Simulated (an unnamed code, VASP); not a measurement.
**AlAs: VASP beside the unnamed code**

Wanted: the spread between two codes on one cell, functional and k mesh.

Main program and level: unnamed code; plane waves, with VASP 6.6.1 beside it; single point at LDA and dielectric response at LDA.

## 1. Set-up

Symmetry: F-43m, No. 216, cubic system. The conventional cell has a = 5.661 Å, b = 5.661 Å, c = 5.661 Å, α = 90.00°, β = 90.00°, γ = 90.00°. Nearest to As lie 4 Al at 2.45 Å. Al has 4 As at 2.45 Å nearest. Farther neighbours are not listed.

## 2. VASP: single point, LDA

A single point gives forces, pressure and levels at one fixed geometry, so differences don't come from the geometry; what else differs is listed under the comparison.

Lines of VASP's logs that name or quote its potential files are left out.

File INCAR:

```
SYSTEM = AlAs
PREC = Accurate
ENCUT = 400
EDIFF = 1E-07
NELM = 100
ISMEAR = 0
SIGMA = 0.01
LREAL = .FALSE.
ALGO = Normal
GGA = CA
NBANDS = 10
LORBIT = 11
LWAVE = .FALSE.
LCHARG = .FALSE.
KPAR = 4
```

File POSCAR:

```
AlAs
1.0
    0.0000000000      2.8304000000      2.8304000000
    2.8304000000      0.0000000000      2.8304000000
    2.8304000000      2.8304000000      0.0000000000
As Al
1 1
Direct
    0.7500000000      0.7500000000      0.7500000000
    0.0000000000      0.0000000000      0.0000000000
```

File KPOINTS:

```
Automatic mesh
0
Gamma
9 9 9
0 0 0
```

The projector-augmented-wave data sets are As and Al (PBE family, release 64).

Started as:

```bash
> mpirun -np 4 vasp_std
```

Numbers of over 12 decimals in the logs are rounded to 6 here.

The log of the run:

```text
[banner, memory and clock lines left out]
running    4 mpi-ranks, on    1 nodes
 distrk:  each k-point on    1 cores,    4 groups
 distr:  one band on    1 cores,    1 groups

 POSCAR found type information on POSCAR AsAl
 POSCAR found :  2 types and       2 ions
|                                                                             |
|               ----> ADVICE to this user running VASP <----                  |
|                                                                             |
|     You enforced a specific xc type in the INCAR file but a different       |
|     [... a line on the potential file left out ...]
|     I HOPE YOU KNOW WHAT YOU ARE DOING!                                     |
|                                                                             |

 LDA part: xc-table for (Slater(with rela. corr.)+CA(PZ))
 , standard interpolation
 POSCAR, INCAR and KPOINTS ok, starting setup
 FFT: planning ... GRIDC
 FFT: planning ... GRID_SOFT
 FFT: planning ... GRID
 WAVECAR not read
 entering main loop
       N       E                     dE             d eps       ncg     rms          rms(c)
DAV:   1     0.924260701519E+01    0.92426E+01   -0.26115E+03   716   0.477E+02
DAV:   2    -0.101202907692E+02   -0.19363E+02   -0.18358E+02   952   0.794E+01
DAV:   3    -0.108349008429E+02   -0.71461E+00   -0.71367E+00   852   0.160E+01
DAV:   4    -0.108402935954E+02   -0.53928E-02   -0.53924E-02   824   0.170E+00
DAV:   5    -0.108403893307E+02   -0.95735E-04   -0.95735E-04   848   0.214E-01    0.316E+00
DAV:   6    -0.105708101492E+02    0.26958E+00   -0.45754E-01   766   0.260E+00    0.178E+00
DAV:   7    -0.105128524960E+02    0.57958E-01   -0.19760E-01   804   0.182E+00    0.659E-01
DAV:   8    -0.105093022574E+02    0.35502E-02   -0.13631E-02   756   0.574E-01    0.811E-02
DAV:   9    -0.105092595125E+02    0.42745E-04   -0.74497E-04   778   0.147E-01    0.397E-02
DAV:  10    -0.105092720914E+02   -0.12579E-04   -0.34931E-05   790   0.330E-02    0.100E-02
DAV:  11    -0.105092732858E+02   -0.11943E-05   -0.29404E-06   852   0.942E-03    0.580E-03
DAV:  12    -0.105092729650E+02    0.32083E-06   -0.14059E-06   768   0.484E-03    0.980E-04
DAV:  13    -0.105092729694E+02   -0.44604E-08   -0.39218E-08   424   0.136E-03
   1 F= -.10509273E+02 E0= -.10509273E+02  d E =-.100453E-52
```

Parts of OUTCAR (step 2):

```text
ion  position               nearest neighbor table
   1  0.750  0.750  0.750-   2 2.45   2 2.45   2 2.45   2 2.45
   2  0.000  0.000  0.000-   1 2.45   1 2.45   1 2.45   1 2.45

  LATTYP: Found a face centered cubic cell.
 ALAT       =     5.6608000000

 Subroutine GETGRP returns: Found 24 space group operations
 (whereof 24 operations were pure point group operations)

The static configuration has the point symmetry T_d .

 Found     35 irreducible k-points:

   k-points           NKPTS =     35   k-points in BZ     NKDIM =     35   number of bands    NBANDS=     10

   dimension x,y,z NGX =    28 NGY =   28 NGZ =   28
   dimension x,y,z NGXF=    56 NGYF=   56 NGZF=   56

   ENCUT  =  400.0 eV  29.40 Ry    5.42 a.u.   6.53  6.53  6.53*2*pi/ulx,y,z

   NELECT =       8.0000    total number of electrons

 k-points in reciprocal lattice and weights: Automatic mesh
   0.00000000  0.00000000  0.00000000       0.001
   0.11111111  0.00000000  0.00000000       0.011
   0.22222222  0.00000000  0.00000000       0.011
   0.33333333  0.00000000  0.00000000       0.011
   0.44444444  0.00000000  0.00000000       0.011
   0.11111111  0.11111111  0.00000000       0.008
   0.22222222  0.11111111  0.00000000       0.033
   0.33333333  0.11111111  0.00000000       0.033
   0.44444444  0.11111111  0.00000000       0.033
[...]
-0.33333333  0.44444444  0.11111111       0.033
  -0.33333333  0.44444444  0.22222222       0.033

 average (electrostatic) potential at core
       1 -49.3172       2 -75.7055

 E-fermi :   3.7736

 k-point     1 :       0.0000    0.0000    0.0000
  band No.  band energies     occupation
      1      -8.2297      2.00000
      2       3.6680      2.00000
      3       3.6680      2.00000
      4       3.6680      2.00000
      5       5.5657      0.00000
      6       7.9165      0.00000
      7       7.9165      0.00000
      8       7.9165      0.00000
      9      12.2975      0.00000
    ...

 k-point     2 :       0.1111    0.0000    0.0000
  band No.  band energies     occupation
      1      -8.1086      2.00000
      2       2.4341      2.00000
      3       3.5370      2.00000
      4       3.5370      2.00000
      5       6.2902      0.00000
      6       8.1473      0.00000
      7       8.1473      0.00000
      8       8.1778      0.00000
      9      12.1593      0.00000
    ...

 k-point     3 :       0.2222    0.0000    0.0000
  band No.  band energies     occupation
      1      -7.7657      2.00000
      2       0.6649      2.00000
      3       3.2584      2.00000
      4       3.2584      2.00000
      5       6.2600      0.00000
      6       8.5041      0.00000
      7       8.5041      0.00000
      8       9.5841      0.00000
      9      11.8600      0.00000
    ...

  Total       -0.1774924     -0.1774924     -0.1774924      0.0000000      0.0000000     -0.0000000
  in kB       -6.2707115     -6.2707115     -6.2707115      0.0000000      0.0000000     -0.0000000
  external PRESSURE =      -6.2707115 kB  Pullay stress =       0.0000000 kB

  energy-cutoff  :      400.00
  volume of cell :       45.35
      direct lattice vectors                 reciprocal lattice vectors
     0.000000000  2.830400000  2.830400000    -0.176653477  0.176653477  0.176653477
     2.830400000  0.000000000  2.830400000     0.176653477 -0.176653477  0.176653477
     2.830400000  2.830400000  0.000000000     0.176653477  0.176653477 -0.176653477

 POSITION                                       TOTAL-FORCE (eV/Angst)
 -----------------------------------------------------------------------------------
      4.24560      4.24560      4.24560        -0.000000     -0.000000     -0.000000
      0.00000      0.00000      0.00000         0.000000      0.000000      0.000000
 -----------------------------------------------------------------------------------
    total drift:                               -0.000000     -0.000000     -0.000000

  FREE ENERGIE OF THE ION-ELECTRON SYSTEM (eV)
  ---------------------------------------------------
  free  energy   TOTEN  =       -10.5092729694 eV

  energy  without entropy=      -10.5092729694  energy(sigma->0) =      -10.50927297

 total charge
# of ion       s       p       d       tot
------------------------------------------
    1        1.205   1.687   0.024   2.916
    2        0.399   0.369   0.000   0.768
--------------------------------------------------
tot          1.604   2.056   0.024   3.685

[... 3 further parts left out ...]
```

The run ends at a pressure of -0.63 GPa.

## 3. The unnamed code: single point, LDA

The unnamed code runs on its default PAW (the set named soft_2) files.

The same cell, functional (in two slightly different forms), mesh and smearing now go to the unnamed code, which takes its cutoff from its data sets.

File input.yaml:

```yaml
crystal:
  lattice:
    - [0.0, 2.8304, 2.8304]
    - [2.8304, 0.0, 2.8304]
    - [2.8304, 2.8304, 0.0]
  atoms:
    - { symbol: As, position: [0.75, 0.75, 0.75] }
    - { symbol: Al, position: [0.0, 0.0, 0.0] }
hamiltonian:
  xc: lda
  pseudopotentials: { kind: paw }
kpoints:
  mp_grid: { grid: [9, 9, 9] }
scf:
  occupations: { method: gaussian, width: 0.01 }
  n_extra_bands: 4
output:
  forces: true
  stress: true
  eigenvalues: true
  write_density: true
  write_potential: true
  elf: true
  volumetric_format: npy
```

Started as:

```bash
> dft run input.yaml --threads 2 --pin off --max-ram 4608MiB --backend cpu --events-out ev --progress --plain --runs-dir out
```

The log of the run:

```text
scf.n_extra_bands = 4 over 9 filled bands (N_el = 18.0): the run solves 13 bands
Engine: dft, aarch64-unknown-linux-gnu
Pseudopotentials: kind: paw
Pseudopotential: As, paw, valence charge 15, recommended cutoff 420 eV (normal), As.paw
Pseudopotential: Al, paw, valence charge 3, recommended cutoff 420 eV (normal), Al.paw
Functional definition: SPW92
  exchange = slater_x
  correlation = pw_c
Crystal: 2 atoms, lattice volume = 45.350 Å³
Basis set: ecut = 420 eV, 893 PW (Γ)
Bands: 13, of which v1, the nominal top of the filled ones, is band 9 counted from 1 (8 counted from 0)
Symmetry: 24 space group operations
Space group: F-43m (ITA 216), of the structure as read, at distance tolerance 3.6e-5 Å
k-points: 35 of 729 (time reversal used)
Non-local potential: As, projectors of the file, l = 0: 2, l = 1: 2, l = 2: 3, l = 3: 1
Non-local potential: Al, projectors of the file, l = 0: 2, l = 1: 2, l = 2: 1
PAW form: soft (Blöchl's): semilocal exchange-correlation on the pseudo side does not see the compensation charge
PAW frozen core: As, regenerated for the run's functional, and the local potential with it (the file was generated under x = pbe(κ = 0.804, μ = 0.219515), c = pbe(β = 0.066725))
PAW frozen core: Al, regenerated for the run's functional, and the local potential with it (the file was generated under x = pbe(κ = 0.804, μ = 0.219515), c = pbe(β = 0.066725))
PAW one-centre angular grid: As, 590 points (default); XC on 64 Gauss nodes
PAW one-centre angular grid: Al, 110 points (default); XC on 64 Gauss nodes
Initial density: superposition of atomic densities (neutral atoms: chi_scale 0, normalization atom), corrected by the library's trained network
Initial wavefunctions: pseudopotential atomic-orbital guess
Functional: x = slater, c = lda
SCF iter   1: F=—  HF=-5287.489203 eV  |F-HF|=—  |Δ(HF+E_count)|=         —  Δρ=4.03e-3  dr2=4.09e-3  ethr=1.77e-3  ⟨swp⟩=6.0  Hψ=2858  notcnv=0
preconditioner: auto → none  [insulator: Δε(μ)=1.409 eV  Ē_g=9.854 eV  σ=0.010 eV  W_gap=1.00  n_scr=14 (ndim 8)  ℏωp=15.6 eV  f_vac=0.006  D(μ)=0.00/eV (n_scr^D=0)  ε∞_Penn≈3.5]
SCF iter   2: F=—  HF=-5287.488239 eV  |F-HF|=—  |Δ(HF+E_count)|=   9.64e-4  Δρ=2.01e-3  dr2=8.72e-4  ethr=2.27e-5  ⟨swp⟩=2.3  Hψ=919  notcnv=0
SCF iter   3: F=—  HF=-5287.488133 eV  |F-HF|=—  |Δ(HF+E_count)|=   1.06e-4  Δρ=2.02e-4  dr2=2.61e-5  ethr=4.85e-6  ⟨swp⟩=1.6  Hψ=481  notcnv=0
SCF iter   4: F=—  HF=-5287.488128 eV  |F-HF|=—  |Δ(HF+E_count)|=   5.41e-6  Δρ=2.66e-5  dr2=2.95e-7  ethr=1.45e-7  ⟨swp⟩=2.0  Hψ=564  notcnv=0
SCF iter   5: F=—  HF=-5287.488128 eV  |F-HF|=—  |Δ(HF+E_count)|=   8.18e-8  Δρ=8.43e-6  dr2=3.93e-8  ethr=1.64e-9  ⟨swp⟩=2.0  Hψ=770  notcnv=0
SCF iter   6: F=-5287.488128 eV  HF=-5287.488128 eV  |F-HF|=3.69e-9  |Δ(HF+E_count)|=   6.04e-8  Δρ=2.69e-6  dr2=2.74e-9  ethr=2.19e-10  ⟨swp⟩=7.0  Hψ=2481  notcnv=0
SCF 1 converged in 6 iterations: F = -5287.488128 eV  dr2 = 2.74e-9
  greatest PAW one-centre occupation: 0.999 electrons in one spin orbital (limit 2), on the As atom at site 0 (counted from 0), in its partial waves of l = 2
SCF converged after 6 iterations
Free energy (F): -5287.488128 eV
Harris-Foulkes:  -5287.488128 eV  (|F-HF|=3.69e-9)
Internal energy: -5287.488128 eV  (E = F + TS)
E sigma→0 (E₀):  -5287.488128 eV
Fermi energy:    6.830263 eV
--- Per-component energies (eV) ---
  E_band       = -272.490275
  E_kinetic    = 127.306513
  E_local      = -2122.468268  (includes V_loc(G=0)·N_el)
  E_nonlocal   = -654.136014
  E_hartree    = 1131.857086
  E_xc         = -118.391348
  E_vxc        = -109.048721  (∫ρ·V_xc dr)
  E_paw        = -2197.450990  (= ΣΔE_a)
  E_vpaw       = 222.140337  (= ΣTr[D̂ρ^β])
  E_aug_tail   = 0.000005  (compensation charges beyond the density's cutoff)
  E_ewald      = -1456.336059
  E_core_change = 2.130947  (= ΣΔE_core)
  E_smearing   = -0.000000  (= −TS)
  E_closure    = 0.000000  (closes the sum)
  Σ components = -5287.488128   (vs F -5287.488128, Δ=0.00e0)
--- Forces (eV/Å), atoms counted from 1 ---
  atom   1  As     0.00000000    -0.00000000     0.00000000
  atom   2  Al    -0.00000000     0.00000000    -0.00000000
  max |Σ_I F_I| component: 1.91e-16 eV/Å
--- Stress (GPa, compression-positive) ---
       -1.227921       0.000000      -0.000000
        0.000000      -1.227921       0.000000
        0.000000       0.000000      -1.227921
  P = ⅓ Tr σ = -1.2279 GPa (-12.279 kbar)
--- Band table (eV; the first three rows and the last of 35) ---
  k-point 0: bands = [... 5 lower, -5.7892, 6.1204, 6.1204, 6.1204, 7.9694, 10.3879, 10.3879, 10.3879]
  k-point 1: bands = [... 5 lower, -5.6688, 4.8833, 5.9909, 5.9909, 8.7099, 10.6168, 10.6168, 10.6370]
  k-point 2: bands = [... 5 lower, -5.3286, 3.1210, 5.7151, 5.7151, 8.6987, 10.9714, 10.9714, 12.0228]
  k-point 34: bands = [... 5 lower, -3.8663, 1.0448, 2.8845, 3.5543, 10.1627, 11.2671, 11.5079, 13.2343]
```

Elapsed: 1.5 s, on 2 threads of Arm Neoverse V1, shared host; peak memory 0.3 GiB.

Reading the cycles: dr2 is the Hartree energy of the density residual (eV), the measure of convergence; HF is the Harris–Foulkes estimate of the energy, which meets the free energy F at convergence.

The run ends at a pressure of -1.23 GPa.

## 4. Differences

Known differences besides the potentials themselves: the two LDA forms differ slightly; the data sets hold 18 valence electrons in the unnamed code (default PAW (the set named soft_2) files) and 8 in VASP; the cutoff is 420 eV in the unnamed code and 400 eV in VASP; the unnamed code makes its cores anew for this functional, VASP keeps those of its PBE data sets; VASP's log shows a relativistic correction to its local exchange, the unnamed code's none. Total energies have different zeros and are not compared.

Compared:

```tsv
quantity	unnamed code	VASP	difference
pressure (GPa)	-1.23	-0.63	-0.60
gap on the k mesh (eV)	1.420	1.401	+0.018
```

A gap on the mesh is an upper bound, since the band edges may lie between its points.

## 5. Further runs

Further runs change the set-up of one program: the unnamed code's method, potentials or start, or VASP's data sets, cutoff or form of LDA. The table gives the unnamed code less VASP for each quantity, since a change that brings one quantity closer may part another.

```tsv
run	pressure (GPa)	gap on the k mesh (eV)
as above	-0.60	0.018
The unnamed code's all-electron LAPW method	-0.60	0.017
```

The further unnamed-code run took 9.6 s on 2 threads of Arm Neoverse V1, shared host.

## 6. The unnamed code: dielectric response, LDA

The response to a field tests empty states and converges slowly with the mesh.

input.yaml, the sections that differ from step 3:

```yaml
kpoints:
  mp_grid: { grid: [16, 16, 16] }
scf:
  occupations: { method: fixed }
dielectric:
  method: response
# crystal, hamiltonian: as in step 3
# output: removed
```

The log of the run:

```text
[...]
Crystal: 2 atoms, lattice volume = 45.350 Å³
Basis set: ecut = 420 eV, 893 PW (Γ), exchange–correlation on 54×54×54 points (8 copies of the dense FFT grid, shifted against one another)
Bands: 13, of which v1, the nominal top of the filled ones, is band 9 counted from 1 (8 counted from 0)
[... 1 set-up line as in the run before ...]
k-points: 621 of 4096 (irreducible under 4 space group operations, time reversal used)
[...]
site 0:
        -2.16066   -0.00000    0.00000
         0.00000   -2.16066    0.00000
         0.00000    0.00000   -2.16066
    site 1:
         2.16066    0.00000   -0.00000
        -0.00000    2.16066   -0.00000
        -0.00000   -0.00000    2.16066
  Z* charge neutrality: 1.918e-4 e pre-enforcement
  solved inside a basis spanned on kpoints, on 16×16×16 k-points, its susceptibility summed on 20×20×20: ε∞ is read to err by 2.7e-2, Z* by 1.6e-2 e (field_mesh: kpoints solves on kpoints); Z* is corrected for what the basis lacks
[key lines of the parts left out:]
SCF converged after 8 iterations
Free energy (F): -5287.488880 eV
Fermi energy:    6.119765 eV
```

It took 2 min on 2 threads; peak memory 1.3 GiB.

## 7. VASP: dielectric response, LDA

The same cell, functional (in two slightly different forms) and mesh now go to VASP, with its own data sets and cutoff.

File INCAR:

```
SYSTEM = AlAs
PREC = Accurate
ENCUT = 400
EDIFF = 1E-08
NELM = 100
ISMEAR = 0
SIGMA = 0.01
LREAL = .FALSE.
ALGO = Normal
GGA = CA
NBANDS = 10
LWAVE = .FALSE.
LCHARG = .FALSE.
KPAR = 4
LEPSILON = .TRUE.
```

POSCAR is that of step 2.

File KPOINTS:

```
Automatic mesh
0
Gamma
16 16 16
0 0 0
```

Started as:

```bash
> mpirun -np 4 vasp_std
```

The log of the run:

```text
[banner, memory and clock lines left out]
running    4 mpi-ranks, on    1 nodes
[...]
[... a notice as in an earlier step ...]

 LDA part: xc-table for (Slater(with rela. corr.)+CA(PZ))
 , standard interpolation
 POSCAR, INCAR and KPOINTS ok, starting setup
[...]
entering main loop
       N       E                     dE             d eps       ncg     rms          rms(c)
DAV:   1     0.936822322182E+01    0.93682E+01   -0.25718E+03  2980   0.474E+02
DAV:   2    -0.100850025482E+02   -0.19453E+02   -0.18594E+02  3800   0.812E+01
DAV:   3    -0.108352602673E+02   -0.75026E+00   -0.74916E+00  3606   0.165E+01
DAV:   4    -0.108406615214E+02   -0.54013E-02   -0.54009E-02  3432   0.164E+00
[...]
DAV:  11    -0.105100190692E+02   -0.11144E-05   -0.28160E-06  3498   0.925E-03    0.569E-03
DAV:  12    -0.105100187574E+02    0.31184E-06   -0.13724E-06  3146   0.479E-03    0.100E-03
DAV:  13    -0.105100187615E+02   -0.41832E-08   -0.40600E-08  3350   0.135E-03
   1 F= -.10510019E+02 E0= -.10510019E+02  d E =-.311492E-31
[...]
RMM:  10    -0.115035398596E+01   -0.10355E-05    0.98263E-08 19007   0.693E-05    0.140E-05
RMM:  11    -0.115035354522E+01    0.44074E-06    0.44688E-09 12275   0.400E-05    0.272E-06
 change of polarisation eV/A/(eV/A) component  2 :     0.377     2.136     0.376
 dielectric tensor                  component  2 :     1.503     9.525     1.500
 Linear response to external field, progress :
  Direction:   3
       N       E                     dE             d eps       ncg     rms          rms(c)
RMM:   1    -0.113411356498E+01   -0.11341E+01   -0.48394E+00 28543   0.322E+00
RMM:   2    -0.116131057972E+01   -0.27197E-01   -0.12409E-02 20309   0.571E-01    0.147E+00
RMM:   3    -0.110646889961E+01    0.54842E-01   -0.36317E-02 20284   0.830E-01    0.812E-01
RMM:   4    -0.113725862892E+01   -0.30790E-01   -0.36540E-02 20376   0.870E-01    0.144E-01
[...]
RMM:   9    -0.115035319938E+01   -0.15963E-05   -0.17449E-08 21866   0.364E-04    0.384E-05
RMM:  10    -0.115035354186E+01   -0.34248E-06   -0.10386E-07 18964   0.694E-05    0.140E-05
RMM:  11    -0.115035365943E+01   -0.11757E-06   -0.86577E-08 12231   0.400E-05    0.273E-06
 change of polarisation eV/A/(eV/A) component  3 :     0.328     0.518     2.136
 dielectric tensor                  component  3 :     1.309     2.066     9.525
 Born effective charges drift removed
```

OUTCAR, selected parts (step 7):

```text
  Total       -0.1767310     -0.1767310     -0.1767310      0.0000000      0.0000000     -0.0000000
  in kB       -6.2438112     -6.2438112     -6.2438112      0.0000000      0.0000000     -0.0000000
  external PRESSURE =      -6.2438112 kB  Pullay stress =       0.0000000 kB

 MACROSCOPIC STATIC DIELECTRIC TENSOR (including local field effects in DFT)
 ------------------------------------------------------
           9.524570    -0.000000     0.000000
          -0.000000     9.524570    -0.000000
           0.000000    -0.000000     9.524570
 ------------------------------------------------------

[... 2 parts as in an earlier step ...]

[... 1 further part left out ...]
```

Energies printed during the response cycles are not total energies of the cell.

## 8. Comparison

What differs besides the data sets and the points named for the pairs above, as far as they apply: VASP's response is taken on the typed mesh, the unnamed code refines its own for the field response alone. Total energies have different zeros and are not compared.

Compared:

```tsv
quantity	unnamed code	VASP	difference
ε∞ xx	9.55	9.52	+0.22 %
ε∞ yy	9.55	9.52	+0.22 %
ε∞ zz	9.55	9.52	+0.22 %
Born charge of As1 (mean of the diagonal) (e)	-2.16	-2.14	-0.02
Born charge of Al2 (mean of the diagonal) (e)	2.16	2.14	+0.02
```

## 9. Results

| Item | Value |
| --- | --- |
| difference in gap on the k mesh (single point, LDA) | 0.018 eV |
| difference in pressure (single point, LDA) | -0.60 GPa |
| difference in ε∞ xx (dielectric response, LDA) | 0.22 % |

In words: The difference in pressure is -0.60 GPa (single point, LDA), within the 1 GPa picked in this series as the mark of a large difference. For single point, LDA, no further run moves any of the tabulated differences by more than a quarter of its size. Such differences can come from data sets, numerical settings and the points named under the comparisons, not from the functional's error against experiment.

[Lines on the potential files, build, host, timing and source positions are cut from VASP's logs without a mark.]

[Logs are printed without paths, hosts, clocks, repeated set-up lines and the standing remarks that a program may print on its own settings, such as how far it seeks lower states.]

[Hosts, paths, dates, database ids (printed as entryN), source tags and the programs' standing remarks are cut or masked in the printed files.]
